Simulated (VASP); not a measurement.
# Co2Ge (P6_3/mmc) in VASP: a series of runs

Co2Ge is run at these levels: PBEsol; tasks: relaxation of cell and atoms.

Everything below comes from runs of VASP 6.6.1. Logs are shortened: lines on timing, memory, paths and dates and some standing lists are left out, and cuts for length are marked.

### Step 1. The cell of the first run

Symmetry: P6_3/mmc, No. 194, hexagonal system. Conventional cell: a = 3.818 Å, b = 3.818 Å, c = 4.745 Å, α = 90.00°, β = 90.00°, γ = 120.00°. Co (site symmetry -6m2) has 5 Ge at 2.20 to 2.37 Å and 6 Co at 2.50 Å within 2.9 Å. Within 3.1 Å of Co (site symmetry -3m) lie 8 Co at 2.37 to 2.50 Å and 6 Ge at 2.50 Å. Ge (site symmetry -6m2) has 11 Co at 2.20 to 2.50 Å within 2.9 Å.

### Step 2. Relaxation of cell and atoms, PBEsol, target pressure 30 GPa, at which the enthalpy is minimised

File INCAR:

```
SYSTEM = Co2Ge
PREC = Accurate
ENCUT = 600
EDIFF = 1E-7
ISMEAR = 0
SIGMA = 0.1
LREAL = .FALSE.
LASPH = .TRUE.
NELM = 60
ALGO = Fast
ISIF = 3
LWAVE = .FALSE.
LCHARG = .FALSE.
GGA = PS
IBRION = 2
NSW = 70
EDIFFG = -0.008
PSTRESS = 300.0
```

File KPOINTS:

```
Automatic mesh
0
G
  12 12 8
  0 0 0
```

File POSCAR:

```
Co2Ge
1.0
    3.8181142813      0.0000000000      0.0000000000
   -1.9090571407      3.3065839622      0.0000000000
    0.0000000000      0.0000000000      4.7454344823
Co Ge
4 2
Direct
    0.6666666667      0.3333333333      0.2500000000
    0.0000000000      0.0000000000      0.5000000000
    0.0000000000      0.0000000000      0.0000000000
    0.3333333333      0.6666666667      0.7500000000
    0.3333333333      0.6666666667      0.2500000000
    0.6666666667      0.3333333333      0.7500000000
```

Potentials or basis: VASP PAW PBE potentials, release 64 (Co, Ge_d).

The run is started by

```
$ cat potpaw_PBE.64/Co/POTCAR potpaw_PBE.64/Ge_d/POTCAR > POTCAR
$ mpirun -np 1 vasp_std > vasp.out
```

OUTCAR:

```text
SYSTEM = Co2Ge
   PREC = Accurate
   ENCUT = 600
   EDIFF = 1E-7
   ISMEAR = 0
   LREAL = .FALSE.
   LASPH = .TRUE.
   NELM = 60
   ISIF = 3
   GGA = PS
   IBRION = 2
   NSW = 70
   EDIFFG = -0.008
   PSTRESS = 300.0

 ion  position               nearest neighbor table
   1  0.667  0.333  0.250-   5 2.20   5 2.20   5 2.20   6 2.37   6 2.37   2 2.50   3 2.50   2 2.50
                             3 2.50   2 2.50   3 2.50
   2  0.000  0.000  0.500-   3 2.37   3 2.37   4 2.50   5 2.50   6 2.50   1 2.50   1 2.50   6 2.50
                             4 2.50   5 2.50   1 2.50   6 2.50   4 2.50   5 2.50
   3  0.000  0.000  0.000-   2 2.37   2 2.37   4 2.50   5 2.50   6 2.50   1 2.50   1 2.50   6 2.50
                             4 2.50   5 2.50   1 2.50   6 2.50   4 2.50   5 2.50
   4  0.333  0.667  0.750-   6 2.20   6 2.20   6 2.20   5 2.37   5 2.37   2 2.50   3 2.50   3 2.50
                             2 2.50   3 2.50   2 2.50
   5  0.333  0.667  0.250-   1 2.20   1 2.20   1 2.20   4 2.37   4 2.37   3 2.50   2 2.50   3 2.50
                             2 2.50   3 2.50   2 2.50
   6  0.667  0.333  0.750-   4 2.20   4 2.20   4 2.20   1 2.37   1 2.37   3 2.50   2 2.50   2 2.50
                             3 2.50   2 2.50   3 2.50

  LATTYP: Found a hexagonal cell.
 ALAT       =     3.8181142813
 C/A-ratio  =     1.2428738725

  Lattice vectors:

 A1 = (   3.8181142813,   0.0000000000,   0.0000000000)
 A2 = (  -1.9090571407,   3.3065839622,   0.0000000000)
 A3 = (   0.0000000000,   0.0000000000,   4.7454344823)

Analysis of symmetry for initial positions (statically):
=====================================================================
 Subroutine PRICEL returns:
 Original cell was already a primitive cell.

 Routine SETGRP: Setting up the symmetry group for a
 hexagonal supercell.

 Subroutine GETGRP returns: Found 24 space group operations
 (whereof 12 operations were pure point group operations)
 out of a pool of 24 trial point group operations.

The static configuration has the point symmetry D_3d.
 The point group associated with its full space group is D_6h.

Analysis of symmetry for dynamics (positions and initial velocities):
=====================================================================
 Subroutine PRICEL returns:
 Original cell was already a primitive cell.

 Routine SETGRP: Setting up the symmetry group for a
 hexagonal supercell.

 Subroutine GETGRP returns: Found 24 space group operations
 (whereof 12 operations were pure point group operations)
[... 118 lines left out ...]
   ISYM   =      2    0-nonsym 1-usesym 2-fastsym
   POTIM  = 0.5000    time-step for ionic-motion
   TEBEG  =    0.0;   TEEND  =   0.0 temperature during run
   PSTRESS=  300.0 pullay stress
   NELECT =      64.0000    total number of electrons
   NUPDOWN=      -1.0000    fix difference up-down
   EMIN   =  10.00;   EMAX   =-10.00  energy-range for DOS
   EFERMI =   0.00;   METHOD = LEGACY
   ISMEAR =     0;   SIGMA  =   0.10  broadening in eV -4-tet -1-fermi 0-gaus
   EFERMI_NEDOS =   21; number of points for ismear=-14 and -15
   IALGO  =     68    algorithm
   IMIX   =      4    mixing-type and parameters
     AMIX     =   0.40;   BMIX     =  1.00
     AMIX_MAG =   1.60;   BMIX_MAG =  1.00
  volume/ion in A,a.u.               =       9.99        67.38
  Fermi-wavevector in a.u.,A,eV,Ry     =   1.673529  3.162512 38.105844  2.800701
  Thomas-Fermi vector in A             =   2.758485
   LORBIT       =      0    0 simple, 1 ext, 2 COOP (PROOUT), +10 PAW based schemes
   GGA     = PS    functional components
   LHFCALC =     F    Hartree Fock is set to
   AEXX    =    0.0000 exact exchange contribution
   IVDW    =     0    specifies the selected vdW correction
   LEPSILON=     F    determine dielectric tensor
   LRPA    =     F    only Hartree local field effects (RPA)
 conjugate gradient relaxation of ions
 non-spin polarized calculation
 RMM-DIIS sequential band-by-band and
 Gauss-broadening in eV      SIGMA  =   0.10
  energy-cutoff  :      600.00
  volume of cell :       59.91
 maximum number of plane-waves:      2029
 NGX is ok and might be reduce to    32
   NGX = 15   NGY = 15   NGZ = 19

--------------------------------------- Ionic step        1  -------------------------------------------

 number of electron      63.9999983 magnetization

 Free energy of the ion-electron system (eV)
  ---------------------------------------------------
  ext. energy  EPLUGINS =         0.00000000
  ---------------------------------------------------
  free energy    TOTEN  =       -41.24991526 eV

  energy without entropy =      -41.22289237  energy(sigma->0) =      -41.23640381

------------------------ aborting loop because EDIFF is reached ----------------------------------------

  FORCE on cell =-STRESS in cart. coord.  units (eV):
  Direction    XX          YY          ZZ          XY          YZ          ZX
  --------------------------------------------------------------------------------------
  -------------------------------------------------------------------------------------
  Total       11.8918316     11.8918316     11.1146818     -0.0000000     -0.0000000      0.0000000
  in kB      318.0203228    318.0203228    297.2371968     -0.0000000     -0.0000000      0.0000000
  external PRESSURE =      11.0926141 kB  Pullay stress =     300.0000000 kB
[... 155 lines left out ...]
--------------------------------------- Ionic step        5  -------------------------------------------

 number of electron      63.9999981 magnetization

 Free energy of the ion-electron system (eV)
  ---------------------------------------------------
  ext. energy  EPLUGINS =         0.00000000
  ---------------------------------------------------
  free energy    TOTEN  =       -41.28264965 eV

  energy without entropy =      -41.25544599  energy(sigma->0) =      -41.26904782

 E-fermi :  12.4516     XC(G=0): -14.3829

 val. band max:       12.4503864325   @ k =   0.4167   0.0000   0.1250
 cond. band min:      12.4617603077   @ k =   0.4167   0.1667   0.3750
 fundamental gap:      0.0113738752
 Fermi energy:        12.4516343342

 k-point     1 :       0.0000    0.0000    0.0000
  band No.  band energies     occupation
      1     -12.0274      2.00000
      2     -12.0166      2.00000
      3     -11.9925      2.00000
      4     -11.9925      2.00000
      5     -11.9506      2.00000
      6     -11.9506      2.00000
[... 973 lines left out ...]
     37      16.2381      0.00000
     38      17.2477      0.00000

 [... further k-points ...]

------------------------ aborting loop because EDIFF is reached ----------------------------------------

  FORCE on cell =-STRESS in cart. coord.  units (eV):
  Direction    XX          YY          ZZ          XY          YZ          ZX
  --------------------------------------------------------------------------------------
  -------------------------------------------------------------------------------------
  Total       11.2335627     11.2335627     11.2483019     -0.0000000     -0.0000000      0.0000000
  in kB      299.5851835    299.5851835    299.9782594     -0.0000000     -0.0000000      0.0000000
  external PRESSURE =      -0.2837912 kB  Pullay stress =     300.0000000 kB
[... 25 lines left out ...]
  energy  without entropy=      -41.2554459920  energy(sigma->0) =      -41.26904782

  enthalpy is  TOTEN    =       -30.0335325438 eV   P V=       11.2491171074

 reached required accuracy - stopping structural energy minimisation
```

CONTCAR:

```text
Co2Ge
   1.00000000000000
     3.8268630148704985   -0.0000000000055697    0.0000000000000000
    -1.9134315074901871    3.3141605877339848    0.0000000000000000
     0.0000000000000000   -0.0000000000000000    4.7368681966974595
  Co              Ge
     4     2
Direct
     0.6666666667000030    0.3333333332999970    0.2500000000000000
     0.0000000000000000    0.0000000000000000    0.5000000000000000
     0.0000000000000000    0.0000000000000000    0.0000000000000000
     0.3333333332999970    0.6666666667000030    0.7500000000000000
     0.3333333332999970    0.6666666667000030    0.2500000000000000
     0.6666666667000030    0.3333333332999970    0.7500000000000000

  0.00000000E+00  0.00000000E+00  0.00000000E+00
  0.00000000E+00  0.00000000E+00  0.00000000E+00
  0.00000000E+00  0.00000000E+00  0.00000000E+00
  0.00000000E+00  0.00000000E+00  0.00000000E+00
  0.00000000E+00  0.00000000E+00  0.00000000E+00
  0.00000000E+00  0.00000000E+00  0.00000000E+00
```

Wall time 42 min (1 thread of Oxide Virtual Turin-like, shared host); peak memory 0.33 GiB.

What came out:

* Free energy: -41.2826 eV
* Relaxed volume: 10.01 Å³/atom
* Relaxed cell: a = 3.827 Å, b = 3.827 Å, c = 4.737 Å, α = 90.00°, β = 90.00°, γ = 120.00°
* Space group after relaxing (to 0.1 Å): P6_3/mmc (No. 194)
* Energy change on relaxing (the run minimises the enthalpy): -5.5 meV/atom
* Ionic steps: 5
* Pressure after relaxing: 30.0 GPa
* Band gap on the k mesh: zero (bands 32 and 33 overlap by 0.74 eV)

Step by step:
```tsv
step	energy change (eV)	largest force (eV/Å)	pressure (GPa)	volume (Å³)
1	0.0000	0.0000	31.11	59.91
2	-0.1101	0.0000	27.33	60.51
3	-0.0440	0.0000	29.67	60.14
4	-0.0260	0.0000	30.25	60.04
5	-0.0327	0.0000	29.97	60.08
```

Final structure:
```yaml
crystal:
  lattice:
    - [3.82686, 0.00000, 0.00000]
    - [-1.91343, 3.31416, 0.00000]
    - [0.00000, 0.00000, 4.73687]
  atoms:
    - { symbol: Co, position: [0.66667, 0.33333, 0.25000] }
    - { symbol: Co, position: [0.00000, 0.00000, 0.50000] }
    - { symbol: Co, position: [0.00000, 0.00000, 0.00000] }
    - { symbol: Co, position: [0.33333, 0.66667, 0.75000] }
    - { symbol: Ge, position: [0.33333, 0.66667, 0.25000] }
    - { symbol: Ge, position: [0.66667, 0.33333, 0.75000] }
```

Caveat: the cell is relaxed towards a set pressure, so the run minimises the enthalpy, not the energy; the PAW data sets were made with another functional, which shifts forces and pressure a little; the run has no spin polarisation.

### Step 3. Relaxation of cell and atoms, PBEsol, target pressure 15 GPa, at which the enthalpy is minimised

This run uses another cell than the first one, of 10.46 Å³/atom.

File INCAR:

```
PREC = Accurate ; ENCUT = 600
EDIFF = 1E-6 ; ISMEAR = 0
SIGMA = 0.1 ; LREAL = False
LASPH = True ; NELM = 60
ALGO = Fast ; ISIF = 3
LWAVE = False ; LCHARG = False
GGA = PS ; IBRION = 2
NSW = 70 ; EDIFFG = -0.008
PSTRESS = 150.0
```

File KPOINTS:

```
regular mesh
0
Gamma
  12 12 8
```

POSCAR, as its differences from that of step 2:

```diff
@@ -2,5 +2,5 @@
 1.0
-    3.8181142813      0.0000000000      0.0000000000
-   -1.9090571407      3.3065839622      0.0000000000
-    0.0000000000      0.0000000000      4.7454344823
+    3.8754491625      0.0000000000      0.0000000000
+   -1.9377245813      3.3562374258      0.0000000000
+    0.0000000000      0.0000000000      4.8268072573
 Co Ge
```

Potentials or basis: VASP PAW PBE potentials, release 64 (Co, Ge_d).

The run is started by

```
$ cat potpaw_PBE.64/Co/POTCAR potpaw_PBE.64/Ge_d/POTCAR > POTCAR
$ mpirun -np 1 vasp_std > vasp.out
```

It took 49 min on 1 thread of Oxide Virtual Turin-like, shared host; peak memory 0.33 GiB.

Results (log left out):

```yaml
Free_energy: -41.6696 eV
Relaxed_volume: 10.48 Å³/atom
Relaxed_cell: a = 3.881 Å, b = 3.881 Å, c = 4.820 Å, α = 90.00°, β = 90.00°, γ = 120.00°
Space_group_after_relaxing_to_0.1_Å: P6_3/mmc (No. 194)
Energy_change_on_relaxing_the_run_minimises_the_enthalpy: -1.2 meV/atom
Ionic_steps: 9
Pressure_after_relaxing: 15.0 GPa
Band_gap_on_the_k_mesh: zero (bands 32 and 33 overlap by 0.70 eV)
```

Step by step:
```
step  energy change (eV)  largest force (eV/Å)  pressure (GPa)  volume (Å³)
   1              0.0000                0.0000           15.42        62.78
   2             -0.0232                0.0000           14.21        63.03
   3             -0.0124                0.0000           14.91        62.91
   4             -0.0133                0.0000           14.76        62.92
   5             -0.0128                0.0000           14.89        62.91
   6             -0.0077                0.0000           14.87        62.86
   7             -0.0046                0.0000           15.25        62.83
   8             -0.0070                0.0000           15.07        62.85
   9             -0.0074                0.0000           14.98        62.86
```

Final structure:
```cif
data_structure
_symmetry_space_group_name_H-M 'P 1'
_symmetry_Int_Tables_number 1
_cell_length_a 3.8805
_cell_length_b 3.8805
_cell_length_c 4.8198
_cell_angle_alpha 90.000
_cell_angle_beta 90.000
_cell_angle_gamma 120.000
_cell_volume 62.86
loop_
_atom_site_label
_atom_site_type_symbol
_atom_site_fract_x
_atom_site_fract_y
_atom_site_fract_z
_atom_site_occupancy
Co1 Co 0.66667 0.33333 0.25000 1
Co2 Co 0.00000 0.00000 0.50000 1
Co3 Co 0.00000 0.00000 0.00000 1
Co4 Co 0.33333 0.66667 0.75000 1
Ge1 Ge 0.33333 0.66667 0.25000 1
Ge2 Ge 0.66667 0.33333 0.75000 1
```

Levels at points of the mesh, in eV from the Fermi level:
```csv
k point,band 30,band 31,band 32,band 33,band 34,band 35
"(0.00, 0.00, 0.00)",-0.13,0.32,0.32,1.14,3.31,3.73
"(0.50, 0.00, 0.00)",-0.51,-0.50,-0.35,-0.19,0.25,0.39
"(0.00, 0.00, 0.50)",-0.33,-0.33,-0.33,2.59,2.59,4.45
"(0.50, 0.00, 0.50)",-0.82,-0.42,-0.42,0.02,0.02,1.97
```

Caveat: the cell is relaxed towards a set pressure, so the run minimises the enthalpy, not the energy; the PAW data sets were made with another functional, which shifts forces and pressure a little; the run has no spin polarisation. Spin polarisation is off, so any magnetic state and its effect on volume and gap are missing.
